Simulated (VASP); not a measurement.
# TaTc (Pm-3m) in VASP: notebook, part 2 of 2

VASP 6.6.1. Earlier steps stand in the parts before.

## (3) Single point, r2SCAN

This run uses another cell than the first one, of 15.30 Å³/atom.

POSCAR reads:

```
TaTc
1.0
    3.1279868600      0.0000000000      0.0000000000
    0.0000000000      3.1279868600      0.0000000000
    0.0000000000      0.0000000000      3.1279868600
Ta Tc
1 1
Direct
    0.0000000000      0.0000000000      0.0000000000
    0.5000000000      0.5000000000      0.5000000000
```

INCAR.step1 reads:

```
SYSTEM = TaTc
PREC = Accurate ; ENCUT = 520
ISMEAR = -1 ; SIGMA = 0.1
LREAL = .FALSE. ; LASPH = .TRUE.
NELM = 60 ; NBANDS = 19
GGA = PE ; ALGO = Normal
EDIFF = 1E-4 ; LWAVE = .TRUE.
LCHARG = .FALSE.
```

INCAR.step2 reads:

```
SYSTEM = TaTc
PREC = Accurate ; ENCUT = 520
EDIFF = 1E-6 ; ISMEAR = -1
SIGMA = 0.1 ; LREAL = .FALSE.
LASPH = .TRUE. ; NELM = 60
ALGO = Normal ; ISIF = 2
LWAVE = .FALSE. ; LCHARG = .FALSE.
METAGGA = R2SCAN ; LMIXTAU = .TRUE.
NBANDS = 19 ; ISTART = 1
```

KPOINTS reads:

```
Automatic mesh
0
G
  11 11 11
  0 0 0
```

Potentials or basis: VASP PAW PBE potentials, release 64 (Ta_pv, Tc_pv).

The run is started by

```
$ cat potpaw_PBE.64/Ta_pv/POTCAR potpaw_PBE.64/Tc_pv/POTCAR > POTCAR
$ cp INCAR.step1 INCAR
$ mpirun -np 1 vasp_std > vasp.out
$ cp INCAR.step2 INCAR
$ mpirun -np 1 vasp_std > vasp.out
```

OUTCAR:

```text
SYSTEM = TaTc
   PREC = Accurate
   ENCUT = 520
   EDIFF = 1E-6
   ISMEAR = -1
   LREAL = .FALSE.
   LASPH = .TRUE.
   NELM = 60
   ISIF = 2
   METAGGA = R2SCAN
   ISTART = 1

 ion  position               nearest neighbor table
   1  0.000  0.000  0.000-   2 2.71   2 2.71   2 2.71   2 2.71   2 2.71   2 2.71   2 2.71   2 2.71

   2  0.500  0.500  0.500-   1 2.71   1 2.71   1 2.71   1 2.71   1 2.71   1 2.71   1 2.71   1 2.71

  LATTYP: Found a simple cubic cell.
 ALAT       =     3.1279868600

  Lattice vectors:

 A1 = (   3.1279868600,   0.0000000000,   0.0000000000)
 A2 = (   0.0000000000,   3.1279868600,   0.0000000000)
 A3 = (   0.0000000000,   0.0000000000,   3.1279868600)

Analysis of symmetry for initial positions (statically):
=====================================================================
 Subroutine PRICEL returns:
 Original cell was already a primitive cell.

 Routine SETGRP: Setting up the symmetry group for a
 simple cubic supercell.

 Subroutine GETGRP returns: Found 48 space group operations
 (whereof 48 operations were pure point group operations)
 out of a pool of 48 trial point group operations.

The static configuration has the point symmetry O_h .

Analysis of symmetry for dynamics (positions and initial velocities):
=====================================================================
 Subroutine PRICEL returns:
 Original cell was already a primitive cell.

 Routine SETGRP: Setting up the symmetry group for a
 simple cubic supercell.

 Subroutine GETGRP returns: Found 48 space group operations
 (whereof 48 operations were pure point group operations)
 out of a pool of 48 trial point group operations.

The dynamic configuration has the point symmetry O_h .

 Subroutine INISYM returns: Found 48 space group operations
 (whereof 48 operations are pure point group operations),
[... 109 lines left out ...]
   EMIN   =  10.00;   EMAX   =-10.00  energy-range for DOS
   EFERMI =   0.00;   METHOD = LEGACY
   ISMEAR =    -1;   SIGMA  =   0.10  broadening in eV -4-tet -1-fermi 0-gaus
   EFERMI_NEDOS =   21; number of points for ismear=-14 and -15
   IALGO  =     38    algorithm
   IMIX   =      4    mixing-type and parameters
     AMIX     =   0.40;   BMIX     =  1.00
     AMIX_MAG =   1.60;   BMIX_MAG =  1.00
  volume/ion in A,a.u.               =      15.30       103.27
  Fermi-wavevector in a.u.,A,eV,Ry     =   1.509664  2.852851 31.008843  2.279086
  Thomas-Fermi vector in A             =   2.619956
   LORBIT       =      0    0 simple, 1 ext, 2 COOP (PROOUT), +10 PAW based schemes
   METAGGA = R2SCAN    functional components
   LHFCALC =     F    Hartree Fock is set to
   AEXX    =    0.0000 exact exchange contribution
   IVDW    =     0    specifies the selected vdW correction
   LEPSILON=     F    determine dielectric tensor
   LRPA    =     F    only Hartree local field effects (RPA)
 non-spin polarized calculation
  energy-cutoff  :      520.00
  volume of cell :       30.61
 maximum number of plane-waves:       840
 NGX is ok and might be reduce to    24
   NGX = 11   NGY = 11   NGZ = 11

 number of electron      23.9999998 magnetization

 Free energy of the ion-electron system (eV)
  ---------------------------------------------------
  ext. energy  EPLUGINS =         0.00000000
  ---------------------------------------------------
  free energy    TOTEN  =       -75.64530600 eV

  energy without entropy =      -75.63231636  energy(sigma->0) =      -75.63881118

 E-fermi :   9.7635     XC(G=0): -14.7232

 val. band max:        9.7555262319   @ k =   0.4545   0.3636   0.0000
 cond. band min:       9.8423259978   @ k =   0.3636   0.0909   0.0909
 fundamental gap:      0.0867997659
 Fermi energy:         9.7635137065

 k-point     1 :       0.0000    0.0000    0.0000
  band No.  band energies     occupation
      1     -30.2786      2.00000
      2     -30.2786      2.00000
      3     -30.2786      2.00000
      4     -25.7168      2.00000
      5     -25.7168      2.00000
      6     -25.7168      2.00000
[... 505 lines left out ...]
      6     -25.7616      2.00000
[... 11 lines left out ...]
     18      17.3349      0.00000
     19      20.7328      0.00000

 [... further k-points ...]

------------------------ aborting loop because EDIFF is reached ----------------------------------------

  FORCE on cell =-STRESS in cart. coord.  units (eV):
  Direction    XX          YY          ZZ          XY          YZ          ZX
  --------------------------------------------------------------------------------------
  -------------------------------------------------------------------------------------
  Total        2.5137880      2.5137880      2.5137880     -0.0000000      0.0000000      0.0000000
  in kB      131.5965376    131.5965376    131.5965376     -0.0000000      0.0000000      0.0000000
  external PRESSURE =     131.5965376 kB  Pullay stress =       0.0000000 kB

 VOLUME and BASIS-vectors are now :
 -----------------------------------------------------------------------------
  energy-cutoff  :      520.00
  volume of cell :       30.61
      direct lattice vectors                 reciprocal lattice vectors
     3.127986860  0.000000000  0.000000000     0.319694438  0.000000000  0.000000000
     0.000000000  3.127986860  0.000000000     0.000000000  0.319694438  0.000000000
     0.000000000  0.000000000  3.127986860     0.000000000  0.000000000  0.319694438

 POSITION                                       TOTAL-FORCE (eV/Angst)
 -----------------------------------------------------------------------------------
      0.00000      0.00000      0.00000         0.000000      0.000000      0.000000
      1.56399      1.56399      1.56399         0.000000      0.000000      0.000000
 -----------------------------------------------------------------------------------
    total drift:                                0.000000      0.000000     -0.000000

  FREE ENERGIE OF THE ION-ELECTRON SYSTEM (eV)
  ---------------------------------------------------
  free  energy   TOTEN  =       -75.6453060018 eV

  energy  without entropy=      -75.6323163609  energy(sigma->0) =      -75.63881118
```

OUTCAR.step1:

```text
SYSTEM = TaTc
   PREC = Accurate
   ENCUT = 520
   ISMEAR = -1
   LREAL = .FALSE.
   LASPH = .TRUE.
[... 750 lines left out ...]
      0.00000      0.00000      0.00000         0.000000      0.000000      0.000000
      1.56399      1.56399      1.56399         0.000000      0.000000      0.000000
 -----------------------------------------------------------------------------------
    total drift:                                0.000000      0.000000     -0.000000

  FREE ENERGIE OF THE ION-ELECTRON SYSTEM (eV)
  ---------------------------------------------------
  free  energy   TOTEN  =       -23.0687804753 eV

  energy  without entropy=      -23.0522381421  energy(sigma->0) =      -23.06050931
```

OSZICAR.step1:

```text
N       E                     dE             d eps       ncg     rms          rms(c)
DAV:   1     0.244538661125E+03    0.24454E+03   -0.13980E+04  2128   0.132E+03
DAV:   2    -0.180430919765E+02   -0.26258E+03   -0.25760E+03  2378   0.391E+02
DAV:   3    -0.241646867212E+02   -0.61216E+01   -0.60678E+01  2401   0.641E+01
DAV:   4    -0.242076331697E+02   -0.42946E-01   -0.42938E-01  2360   0.571E+00
DAV:   5    -0.242080873374E+02   -0.45417E-03   -0.45416E-03  2371   0.564E-01    0.237E+01
DAV:   6    -0.233181017723E+02    0.88999E+00   -0.14016E+00  2357   0.109E+01    0.100E+01
DAV:   7    -0.231505228462E+02    0.16758E+00   -0.12088E+00  2320   0.694E+00    0.318E+00
DAV:   8    -0.230717627945E+02    0.78760E-01   -0.47825E-01  2241   0.428E+00    0.774E-01
DAV:   9    -0.230687521180E+02    0.30107E-02   -0.10159E-02  2392   0.803E-01    0.979E-02
DAV:  10    -0.230687804753E+02   -0.28357E-04   -0.36004E-04  2251   0.141E-01
   1 F= -.23068780E+02 E0= -.23060509E+02  d E =-.165423E-01
```

Wall time 70 s (1 thread of AMD EPYC 9R45 (Zen 5), shared host); peak memory 0.13 GiB.

Results:

```
Free energy            : -75.6453 eV
Pressure               : 13.2 GPa
Band gap on the k mesh : zero (bands 12 and 13 overlap by 1.62 eV)
```

Caveat: the cell stands under pressure; the PAW data sets were made with another functional, which shifts forces and pressure a little; spin-orbit coupling is left out, which moves the levels of the heavy elements.

## (4) Single point, r2SCAN

This run uses another cell than the first one, of 15.62 Å³/atom.

POSCAR reads:

```
TaTc
1.0
    3.1495598700      0.0000000000      0.0000000000
    0.0000000000      3.1495598700      0.0000000000
    0.0000000000      0.0000000000      3.1495598700
Ta Tc
1 1
Direct
    0.0000000000      0.0000000000      0.0000000000
    0.5000000000      0.5000000000      0.5000000000
```

INCAR.step1 reads:

```
SYSTEM = TaTc
PREC = Accurate ; ENCUT = 520
ISMEAR = -1 ; SIGMA = 0.1
LREAL = .False. ; LASPH = .True.
NELM = 80 ; NBANDS = 19
GGA = PE ; ALGO = Normal
EDIFF = 1E-4 ; LWAVE = .True.
LCHARG = .False.
```

INCAR.step2 reads:

```
SYSTEM = TaTc
PREC = Accurate ; ENCUT = 520
EDIFF = 1E-6 ; ISMEAR = -1
SIGMA = 0.1 ; LREAL = .False.
LASPH = .True. ; NELM = 80
ALGO = Normal ; ISIF = 2
LWAVE = .False. ; LCHARG = .False.
METAGGA = R2SCAN ; LMIXTAU = .True.
NBANDS = 19 ; ISTART = 1
```

KPOINTS reads:

```
Automatic mesh
0
Gamma
  11 11 11
  0 0 0
```

The run is started by

```
$ cat potpaw_PBE.64/Ta_pv/POTCAR potpaw_PBE.64/Tc_pv/POTCAR > POTCAR
$ cp INCAR.step1 INCAR
$ mpirun -np 1 vasp_std > vasp.out
$ cp INCAR.step2 INCAR
$ mpirun -np 1 vasp_std > vasp.out
```

It took 68 s on 1 thread of AMD EPYC 9R45 (Zen 5), shared host; peak memory 0.14 GiB.

The run converged. Its results:

* Free energy: -75.6853 eV
* Pressure: 6.7 GPa
* Band gap on the k mesh: zero (bands 12 and 13 overlap by 1.51 eV)

Levels at points of the mesh, in eV from the Fermi level:
```
           k point  band 8  band 9  band 10  band 11  band 12  band 13  band 14  band 15  band 16  band 17
(0.00, 0.00, 0.00)   -5.64   -5.64    -1.39    -1.39    -1.39     2.40     2.40     5.39     5.39     5.39
```

Caveat: the cell stands under pressure; the PAW data sets were made with another functional, which shifts forces and pressure a little; spin-orbit coupling is left out, which moves the levels of the heavy elements.

## (5) The runs side by side

```csv
cell,gap on the mesh (eV),pressure (GPa)
"a = 3.106 Å, 2 atoms",none,20.3
"a = 3.128 Å, 2 atoms",none,13.2
"a = 3.150 Å, 2 atoms",none,6.7
```

Alike in all rows: task single point; level r2SCAN; potentials or basis VASP PAW PBE potentials, release 64 (Ta_pv, Tc_pv); no spin polarisation; k mesh 11 × 11 × 11; cutoff (eV) 520; smearing fermi-dirac 0.1 eV.

Caveats: the cell stands under pressure; the PAW data sets were made with another functional, which shifts forces and pressure a little; spin-orbit coupling is left out, which moves the levels of the heavy elements.

Absolute energies hang on the potentials; compare differences alone.

The gap in the log of VASP goes by the Fermi energy; the results here count the filled bands.